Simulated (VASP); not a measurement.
# PtSe2 with PBEsol: from relaxation to properties, part 3 of 5

What structure and properties does PBEsol give PtSe2, and how near are they to the measured ones? The start is a cell from a database of measured crystal structures.

VASP 6.6.1, plane waves and PAW; the level of theory is named at each step.

Still holding for the runs below: The k-mesh is coarse for a metal.

So far. Step 3 (Second relaxation): It ends with a largest force of 0.005 eV/Å and a pressure of 0.00 GPa. The volume moved by under 0.01 %: the run met its threshold at the first step. Step 4 (Single point with fields (PBEsol)): In this run the pressure is 0.00 GPa, small enough to go on. The relaxed cell has a = 3.757, c = 4.866 Å (conventional setting).

## (5) Bands along the symmetry lines (PBEsol)

Level of this step: PBEsol; plane waves and PAW (Pt, Se) (VASP).

The mesh alone shows little of the dispersion and can miss band extrema, so KPOINTS_OPT adds a path through the symmetry points after the self-consistent cycle.

INCAR reads:

```
SYSTEM = PtSe2
PREC = Accurate
ENCUT = 400
EDIFF = 1E-06
NELM = 100
ISMEAR = 0
SIGMA = 0.05
LREAL = .FALSE.
ALGO = Normal
GGA = PS
NBANDS = 24
LASPH = .TRUE.
LORBIT = 11
LWAVE = .FALSE.
LCHARG = .FALSE.
KPAR = 2
```

POSCAR reads:

```
PtSe2
1.0
    3.7568604415      0.0000000000      0.0000000000
   -1.8784302207      3.2535365807      0.0000000000
    0.0000000000      0.0000000000      4.8659509471
Pt Se
1 2
Direct
    0.0000000000      0.0000000000      0.0000000000
    0.3333333333      0.6666666667      0.2617192430
    0.6666666667      0.3333333333      0.7382807570
```

KPOINTS reads:

```
Automatic mesh
0
Gamma
6 6 4
0 0 0
```

KPOINTS_OPT reads:

```
Line mode
16
Line-mode
Reciprocal
  0.00000000   0.00000000   0.00000000 GAMMA
  0.50000000   0.00000000   0.00000000 M

  0.50000000   0.00000000   0.00000000 M
  0.33333333   0.33333333   0.00000000 K

  0.33333333   0.33333333   0.00000000 K
  0.00000000   0.00000000   0.00000000 GAMMA

  0.00000000   0.00000000   0.00000000 GAMMA
  0.00000000   0.00000000   0.50000000 A

  0.00000000   0.00000000   0.50000000 A
  0.50000000   0.00000000   0.50000000 L

  0.50000000   0.00000000   0.50000000 L
  0.33333333   0.33333333   0.50000000 H

  0.33333333   0.33333333   0.50000000 H
  0.00000000   0.00000000   0.50000000 A

  0.50000000   0.00000000   0.50000000 L
  0.50000000   0.00000000   0.00000000 M

  0.33333333   0.33333333   0.00000000 K
  0.33333333   0.33333333   0.50000000 H
```

Potentials, in the order of the species: Pt and Se (PBE family, release 64).

Run with:

```console
mpirun -np 2 vasp_std
```

What it wrote:

```text
[... set-up lines as in an earlier step ...]
 entering main loop
       N       E                     dE             d eps       ncg     rms          rms(c)
DAV:   1     0.844283447831E+02    0.84428E+02   -0.83040E+03  1192   0.649E+02
DAV:   2    -0.131432991029E+02   -0.97572E+02   -0.93208E+02  1432   0.158E+02
DAV:   3    -0.167028198016E+02   -0.35595E+01   -0.35395E+01  1464   0.287E+01
DAV:   4    -0.167233705696E+02   -0.20551E-01   -0.20549E-01  1320   0.248E+00
DAV:   5    -0.167236342471E+02   -0.26368E-03   -0.26368E-03  1464   0.284E-01    0.127E+01
DAV:   6    -0.161728161937E+02    0.55082E+00   -0.33622E+00  1272   0.138E+01    0.775E+00
DAV:   7    -0.159331890911E+02    0.23963E+00   -0.63948E-01  1192   0.643E+00    0.399E+00
DAV:   8    -0.159100875428E+02    0.23102E-01   -0.40244E-02  1448   0.111E+00    0.682E-01
DAV:   9    -0.159077910729E+02    0.22965E-02   -0.43142E-03  1280   0.515E-01    0.181E-01
DAV:  10    -0.159077568385E+02    0.34234E-04   -0.82701E-04  1464   0.140E-01    0.265E-02
DAV:  11    -0.159077590980E+02   -0.22595E-05   -0.54862E-05  1360   0.369E-02    0.226E-02
DAV:  12    -0.159077594868E+02   -0.38882E-06   -0.14621E-06  1400   0.645E-03
   1 F= -.15907759E+02 E0= -.15906905E+02  d E =-.170849E-02
 Start KPOINTS_OPT (optional k-point list driver)
k-point batch [1-24\144]
       N       E                     dE             ncg
DAV:   1     0.282081867810E+04   -0.71871E+04     1192
DAV:   2     0.459237594323E+03   -0.23616E+04     1376
DAV:   3     0.374180836245E+03   -0.85057E+02     1480
DAV:   4     0.373598031686E+03   -0.58280E+00     1344
DAV:   5     0.373588800160E+03   -0.92315E-02     1520
DAV:   6     0.373588599225E+03   -0.20094E-03     1344
DAV:   7     0.373588594515E+03   -0.47107E-05     1496
DAV:   8     0.373588594405E+03   -0.10968E-06      952
[...]
k-point batch [121-144\144]
       N       E                     dE             ncg
DAV:   1     0.272412257572E+04   -0.13589E+05     1168
DAV:   2     0.361127481754E+03   -0.23630E+04     1472
DAV:   3     0.279980582595E+03   -0.81147E+02     1472
DAV:   4     0.279429642666E+03   -0.55094E+00     1408
DAV:   5     0.279420495693E+03   -0.91470E-02     1496
DAV:   6     0.279420293355E+03   -0.20234E-03     1416
DAV:   7     0.279420288546E+03   -0.48092E-05     1464
DAV:   8     0.279420288433E+03   -0.11337E-06     1064
```

Wall time 51 s (2 MPI ranks of AMD EPYC 7R43, shared host); peak memory 0.31 GiB; 99 s of CPU time.

OUTCAR, selected parts (step 5):

```text
   k-points           NKPTS =     24   k-points in BZ     NKDIM =     24   number of bands    NBANDS=     24

   NELECT =      22.0000    total number of electrons

 E-fermi :   6.5685

 k-point     1 :       0.0000    0.0000    0.0000
  band No.  band energies     occupation
    ...
      6       2.7403      2.00000
      7       2.7403      2.00000
      8       4.1010      2.00000
      9       5.5631      2.00000
     10       5.5631      2.00000
     11       7.3165      0.00000
     12       7.7585      0.00000
     13       7.7585      0.00000
     14       9.8474      0.00000
     15      10.6415      0.00000
    ...

  Total       -0.0112651     -0.0112651      0.0019626     -0.0000000     -0.0000000     -0.0000000
  in kB       -0.3034561     -0.3034561      0.0528683     -0.0000000     -0.0000000     -0.0000000
  external PRESSURE =      -0.1846813 kB  Pullay stress =       0.0000000 kB

 POSITION                                       TOTAL-FORCE (eV/Angst)
 -----------------------------------------------------------------------------------
      0.00000      0.00000      0.00000         0.000000      0.000000      0.000000
     -0.00000      2.16902      1.27351        -0.000000     -0.000000     -0.004790
      1.87843      1.08451      3.59244         0.000000      0.000000      0.004790
 -----------------------------------------------------------------------------------
    total drift:                               -0.000000      0.000000      0.000000

  FREE ENERGIE OF THE ION-ELECTRON SYSTEM (eV)
  ---------------------------------------------------
  free  energy   TOTEN  =       -15.9077594868 eV

  energy  without entropy=      -15.9060509931  energy(sigma->0) =      -15.90690524

[... 7 parts as in an earlier step ...]

[... 9 further parts left out ...]
```

Spin-orbit coupling is off here; with elements this heavy it splits and shifts levels by tenths of an eV or more.

Numbers from this step:

| Quantity | Value |
| --- | --- |
| bands | 24 |
| Fermi energy | 6.569 eV |
| pressure | -0.01847 GPa |

Electronic bands along the path, in eV, zero at the Fermi level; # counts the bands kept:

| point | #6 | #7 | #8 | #9 | #10 | #11 | #12 | #13 |
| --- | --- | --- | --- | --- | --- | --- | --- | --- |
| Γ | -2.47 | -1.01 | -1.01 | 0.75 | 1.19 | 1.19 | 3.28 | 4.07 |
| 0.53 of the way | -3.44 | -2.17 | -2.00 | -1.48 | 1.44 | 1.91 | 4.81 | 6.29 |
| M | -3.69 | -3.34 | -3.27 | -2.92 | 0.54 | 2.51 | 4.95 | 5.98 |
| 0.53 of the way | -3.42 | -3.04 | -2.67 | -1.58 | 0.21 | 1.08 | 4.27 | 6.61 |
| K | -3.63 | -2.36 | -1.72 | -1.72 | -0.02 | -0.02 | 3.88 | 7.50 |
| 0.47 of the way | -3.39 | -2.77 | -2.26 | -0.39 | 0.58 | 1.68 | 4.83 | 6.58 |
| Γ | -2.47 | -1.01 | -1.01 | 0.75 | 1.19 | 1.19 | 3.28 | 4.07 |
| 0.53 of the way | -2.55 | -1.39 | -1.39 | -0.75 | 1.83 | 1.83 | 3.99 | 5.48 |
| A | -2.95 | -1.68 | -1.65 | -1.65 | 2.36 | 2.36 | 4.87 | 6.46 |
| 0.47 of the way | -3.23 | -1.54 | -1.41 | -1.08 | 0.67 | 1.11 | 4.33 | 6.06 |
| L | -3.36 | -3.09 | -2.67 | -1.15 | 0.72 | 1.49 | 4.77 | 4.84 |
| 0.47 of the way | -3.46 | -3.39 | -2.39 | -2.08 | 1.53 | 2.04 | 5.32 | 5.62 |
| H | -4.34 | -3.47 | -2.47 | -2.47 | 2.29 | 2.29 | 6.59 | 7.50 |
| 0.53 of the way | -3.24 | -1.83 | -1.23 | -1.20 | -0.03 | 1.52 | 5.20 | 5.82 |
| A | -2.95 | -1.68 | -1.65 | -1.65 | 2.36 | 2.36 | 4.87 | 6.46 |
| jump to L | -3.36 | -3.09 | -2.67 | -1.15 | 0.72 | 1.49 | 4.77 | 4.84 |
| 0.53 of the way | -3.39 | -3.21 | -3.16 | -2.20 | 1.33 | 1.66 | 4.09 | 5.22 |
| M | -3.69 | -3.34 | -3.27 | -2.92 | 0.54 | 2.51 | 4.95 | 5.98 |
| jump to K | -3.63 | -2.36 | -1.72 | -1.72 | -0.02 | -0.02 | 3.88 | 7.50 |
| 0.47 of the way | -3.69 | -3.11 | -2.16 | -2.16 | 1.02 | 1.02 | 5.05 | 7.51 |
| H | -4.34 | -3.47 | -2.47 | -2.47 | 2.29 | 2.29 | 6.59 | 7.50 |

Of the projections kept (Pt, Se), the largest for each band there; the rest of the weight can lie on other orbitals:

| point | #6 | #7 | #8 | #9 | #10 | #11 | #12 | #13 |
| --- | --- | --- | --- | --- | --- | --- | --- | --- |
| Γ | Pt 0.87 | Se 0.88 | Se 0.88 | Se 0.99 | Se 0.57 | Se 0.57 | Se 0.56 | Se 0.53 |
| M | Se 0.81 | Pt 1.00 | Pt 0.96 | Pt 0.78 | Pt 0.61 | Se 0.62 | Pt 0.57 | Se 0.52 |
| K | Pt 0.98 | Se 0.77 | Pt 0.60 | Pt 0.60 | Pt 0.64 | Pt 0.64 | Pt 0.60 | Se 0.69 |
| Γ | Pt 0.87 | Se 0.88 | Se 0.88 | Se 0.99 | Se 0.57 | Se 0.57 | Se 0.56 | Se 0.53 |
| A | Se 0.99 | Pt 0.60 | Se 0.91 | Se 0.91 | Se 0.58 | Se 0.58 | Pt 0.55 | Se 0.55 |
| L | Pt 1.00 | Pt 0.93 | Se 0.77 | Se 0.85 | Pt 0.50 | Pt 0.52 | Se 0.83 | Se 0.56 |

There is no gap at this level.

## (6) Density of states (PBEsol)

Here the states are counted by energy and projected on the atoms. The mesh is finer than in the run before.

Edit INCAR of step 5 so:

```diff
@@ -5,3 +5,3 @@
 NELM = 100
-ISMEAR = 0
+ISMEAR = -5
 SIGMA = 0.05
@@ -16 +16,2 @@
 KPAR = 2
+NEDOS = 2001
```

POSCAR is that of step 5.

KPOINTS reads:

```
Automatic mesh
0
Gamma
9 9 6
0 0 0
```

Run with:

```console
mpirun -np 2 vasp_std
```

What it wrote:

```text
[... set-up lines as in an earlier step ...]
 entering main loop
       N       E                     dE             d eps       ncg     rms          rms(c)
DAV:   1     0.845591319489E+02    0.84559E+02   -0.83111E+03  3024   0.650E+02
DAV:   2    -0.130115838225E+02   -0.97571E+02   -0.93249E+02  3672   0.157E+02
DAV:   3    -0.167118882640E+02   -0.37003E+01   -0.36793E+01  3768   0.293E+01
DAV:   4    -0.167329099397E+02   -0.21022E-01   -0.21020E-01  3408   0.251E+00
DAV:   5    -0.167331653367E+02   -0.25540E-03   -0.25540E-03  3896   0.280E-01    0.127E+01
DAV:   6    -0.161698392229E+02    0.56333E+00   -0.32877E+00  3192   0.140E+01    0.765E+00
DAV:   7    -0.159313521060E+02    0.23849E+00   -0.62209E-01  3112   0.647E+00    0.383E+00
DAV:   8    -0.159061051548E+02    0.25247E-01   -0.41973E-02  3824   0.126E+00    0.715E-01
DAV:   9    -0.159056222831E+02    0.48287E-03   -0.30608E-03  3400   0.398E-01    0.172E-01
DAV:  10    -0.159056835094E+02   -0.61226E-04   -0.57578E-04  3816   0.123E-01    0.324E-02
DAV:  11    -0.159057325767E+02   -0.49067E-04   -0.29498E-05  3584   0.365E-02    0.182E-02
DAV:  12    -0.159057171636E+02    0.15413E-04   -0.27155E-06  3728   0.873E-03    0.333E-03
DAV:  13    -0.159057160774E+02    0.10862E-05   -0.44123E-07  2168   0.318E-03    0.125E-03
DAV:  14    -0.159057144997E+02    0.15778E-05   -0.56632E-08  2024   0.146E-03    0.370E-04
DAV:  15    -0.159057144911E+02    0.85276E-08   -0.77789E-09  1816   0.496E-04
   1 F= -.15905714E+02 E0= -.15905714E+02  d E =0.000000E+00
 -----------------------------------------------------------------------------
|                                                                             |
|           W    W    AA    RRRRR   N    N  II  N    N   GGGG   !!!           |
|           W    W   A  A   R    R  NN   N  II  NN   N  G    G  !!!           |
|           W    W  A    A  R    R  N N  N  II  N N  N  G       !!!           |
|           W WW W  AAAAAA  RRRRR   N  N N  II  N  N N  G  GGG   !            |
|           WW  WW  A    A  R   R   N   NN  II  N   NN  G    G                |
|           W    W  A    A  R    R  N    N  II  N    N   GGGG   !!!           |
|                                                                             |
|     Tetrahedron method does not include variations of the Fermi             |
|     occupations, so forces and stress will be inaccurate. We suggest        |
|     using a different smearing scheme ISMEAR = 1 or 2 for metals in         |
|     relaxations.                                                            |
|                                                                             |
 -----------------------------------------------------------------------------
```

Wall time 36 s (2 MPI ranks); peak memory 0.35 GiB.

From OUTCAR (step 6):

```text
   k-points           NKPTS =     62   k-points in BZ     NKDIM =     62   number of bands    NBANDS=     24

   NELECT =      22.0000    total number of electrons

 E-fermi :   6.6775

 k-point     1 :       0.0000    0.0000    0.0000
  band No.  band energies     occupation
    ...
      6       2.7104      2.00000
      7       2.7104      2.00000
      8       4.0797      2.00000
      9       5.5692      2.00000
     10       5.5692      2.00000
     11       7.3354     -0.68254
     12       7.7559      0.00000
     13       7.7559      0.00000
     14       9.8520      0.00000
     15      10.6399      0.00000
    ...

  Total        0.0031210      0.0031210     -0.0268240      0.0000000      0.0000000      0.0000000
  in kB        0.0840733      0.0840733     -0.7225800      0.0000000      0.0000000      0.0000000
  external PRESSURE =      -0.1848112 kB  Pullay stress =       0.0000000 kB

 POSITION                                       TOTAL-FORCE (eV/Angst)
 -----------------------------------------------------------------------------------
      0.00000      0.00000      0.00000        -0.000000      0.000000      0.000000
     -0.00000      2.16902      1.27351         0.000000      0.000000     -0.037177
      1.87843      1.08451      3.59244        -0.000000      0.000000      0.037177
 -----------------------------------------------------------------------------------
    total drift:                               -0.000000      0.000000      0.000000

  FREE ENERGIE OF THE ION-ELECTRON SYSTEM (eV)
  ---------------------------------------------------
  free  energy   TOTEN  =       -15.9057144911 eV

  energy  without entropy=      -15.9057144911  energy(sigma->0) =      -15.90571449

[... 6 parts as in an earlier step ...]

[... 10 further parts left out ...]
```

With tetrahedra the forces and stress of a metal are not exact derivatives of the energy.

Numbers from this step:

| Property | Result |
| --- | --- |
| SCF cycles | 15 |
| irreducible k-points | 62 |
| Fermi energy | 6.678 eV |
| pressure | -0.01848 GPa |
| DOS at the Fermi level | 0.5093 states/eV/cell |

The density of states has structure finer than the step of the table below, so its rows give means over 1 eV, whole bins alone (the curve runs from -12.0 to 7.96 eV). Peaks (eV: height): total -6.2: 4.64, -5.8: 5.66, -4.5: 4.98, -3.5: 7.06; Pt d -6.2: 2.34, -5.8: 2.27, -4.3: 2.93, -3.5: 5.07; Se p -6.2: 1.11, -5.8: 1.40, -2.0: 1.09, 1.6: 1.08; Pt p -2.6: 0.201, -2.0: 0.192, 5.8: 0.175, 7.9: 0.347; Se s -5.8: 0.119, -4.5: 0.106, -3.4: 0.0936, 5.8: 0.0869.

States under -12.0 eV and over 8.0 eV are left out. Table of density of states by energy, zero at the Fermi level; means over each step; values in states/eV/cell:

| energy (eV) | total | Pt d | Se p | Pt p | Se s | Pt s | Se d |
| --- | --- | --- | --- | --- | --- | --- | --- |
| -9 | 0 | 0 | 0 | 0 | 0 | 0 | 0 |
| -8 | 0.0534 | 0.00904 | 0.0147 | 2.9e-4 | 6.3e-4 | 0.00854 | 2.4e-4 |
| -7 | 2.05 | 0.508 | 0.564 | 0.0302 | 0.0281 | 0.210 | 0.0103 |
| -6 | 3.71 | 1.63 | 0.914 | 0.0755 | 0.0548 | 0.109 | 0.0296 |
| -5 | 2.30 | 1.12 | 0.468 | 0.0594 | 0.0504 | 0.0613 | 0.0216 |
| -4 | 2.80 | 1.76 | 0.400 | 0.0654 | 0.0292 | 0.0451 | 0.0250 |
| -3 | 3.34 | 1.81 | 0.610 | 0.121 | 0.0420 | 0.106 | 0.0257 |
| -2 | 2.60 | 0.816 | 0.915 | 0.169 | 0.0386 | 0.0172 | 0.0180 |
| -1 | 1.05 | 0.210 | 0.456 | 0.0762 | 0.0225 | 0.00806 | 0.00950 |
| 0 | 0.827 | 0.274 | 0.268 | 0.0172 | 0.0361 | 0.00590 | 0.0128 |
| 1 | 2.10 | 0.653 | 0.782 | 0.0310 | 0.0507 | 0.0154 | 0.0386 |
| 2 | 1.23 | 0.352 | 0.549 | 0.0121 | 0.0152 | 0.00655 | 0.0167 |
| 3 | 0.00152 | 1.0e-5 | 6.5e-5 | 1.9e-4 | 8.9e-5 | 0 | 1.5e-4 |
| 4 | 0.619 | 0.0310 | 0.0927 | 0.0283 | 0.0207 | 0.130 | 0.0601 |
| 5 | 1.74 | 0.0788 | 0.290 | 0.0978 | 0.0628 | 0.316 | 0.161 |
| 6 | 1.34 | 0.0722 | 0.164 | 0.104 | 0.0525 | 0.0771 | 0.136 |
| 7 | 1.36 | 0.0748 | 0.114 | 0.161 | 0.0392 | 0.0121 | 0.190 |

The finer mesh and the other smearing move the Fermi level by +0.11 eV from the 6×6×4 run, one measure of the sampling error in the zero of the bands above. Of the states within 0.3 eV of the Fermi level, the largest shares in the PAW spheres are Pt d 34 % and Se p 31 %. The rest lies in smaller channels or between the spheres.

(Continued in part 4 of 5.)

[Lines on the potential files, build, host, timing and source positions are cut from VASP's logs without a mark.]

[Logs are printed without paths, hosts, clocks, repeated set-up lines and the standing remarks that a program may print on its own settings, such as how far it seeks lower states.]

[Hosts, paths, dates, database ids (printed as entryN), source tags and the programs' standing remarks are cut or masked in the printed files.]

[A measured line is paired with the nearest computed mode of its activity, which favours agreement.]

[In band tables of VASP the shares of atoms and orbitals are scaled to a sum of 1 inside the atoms' spheres.]
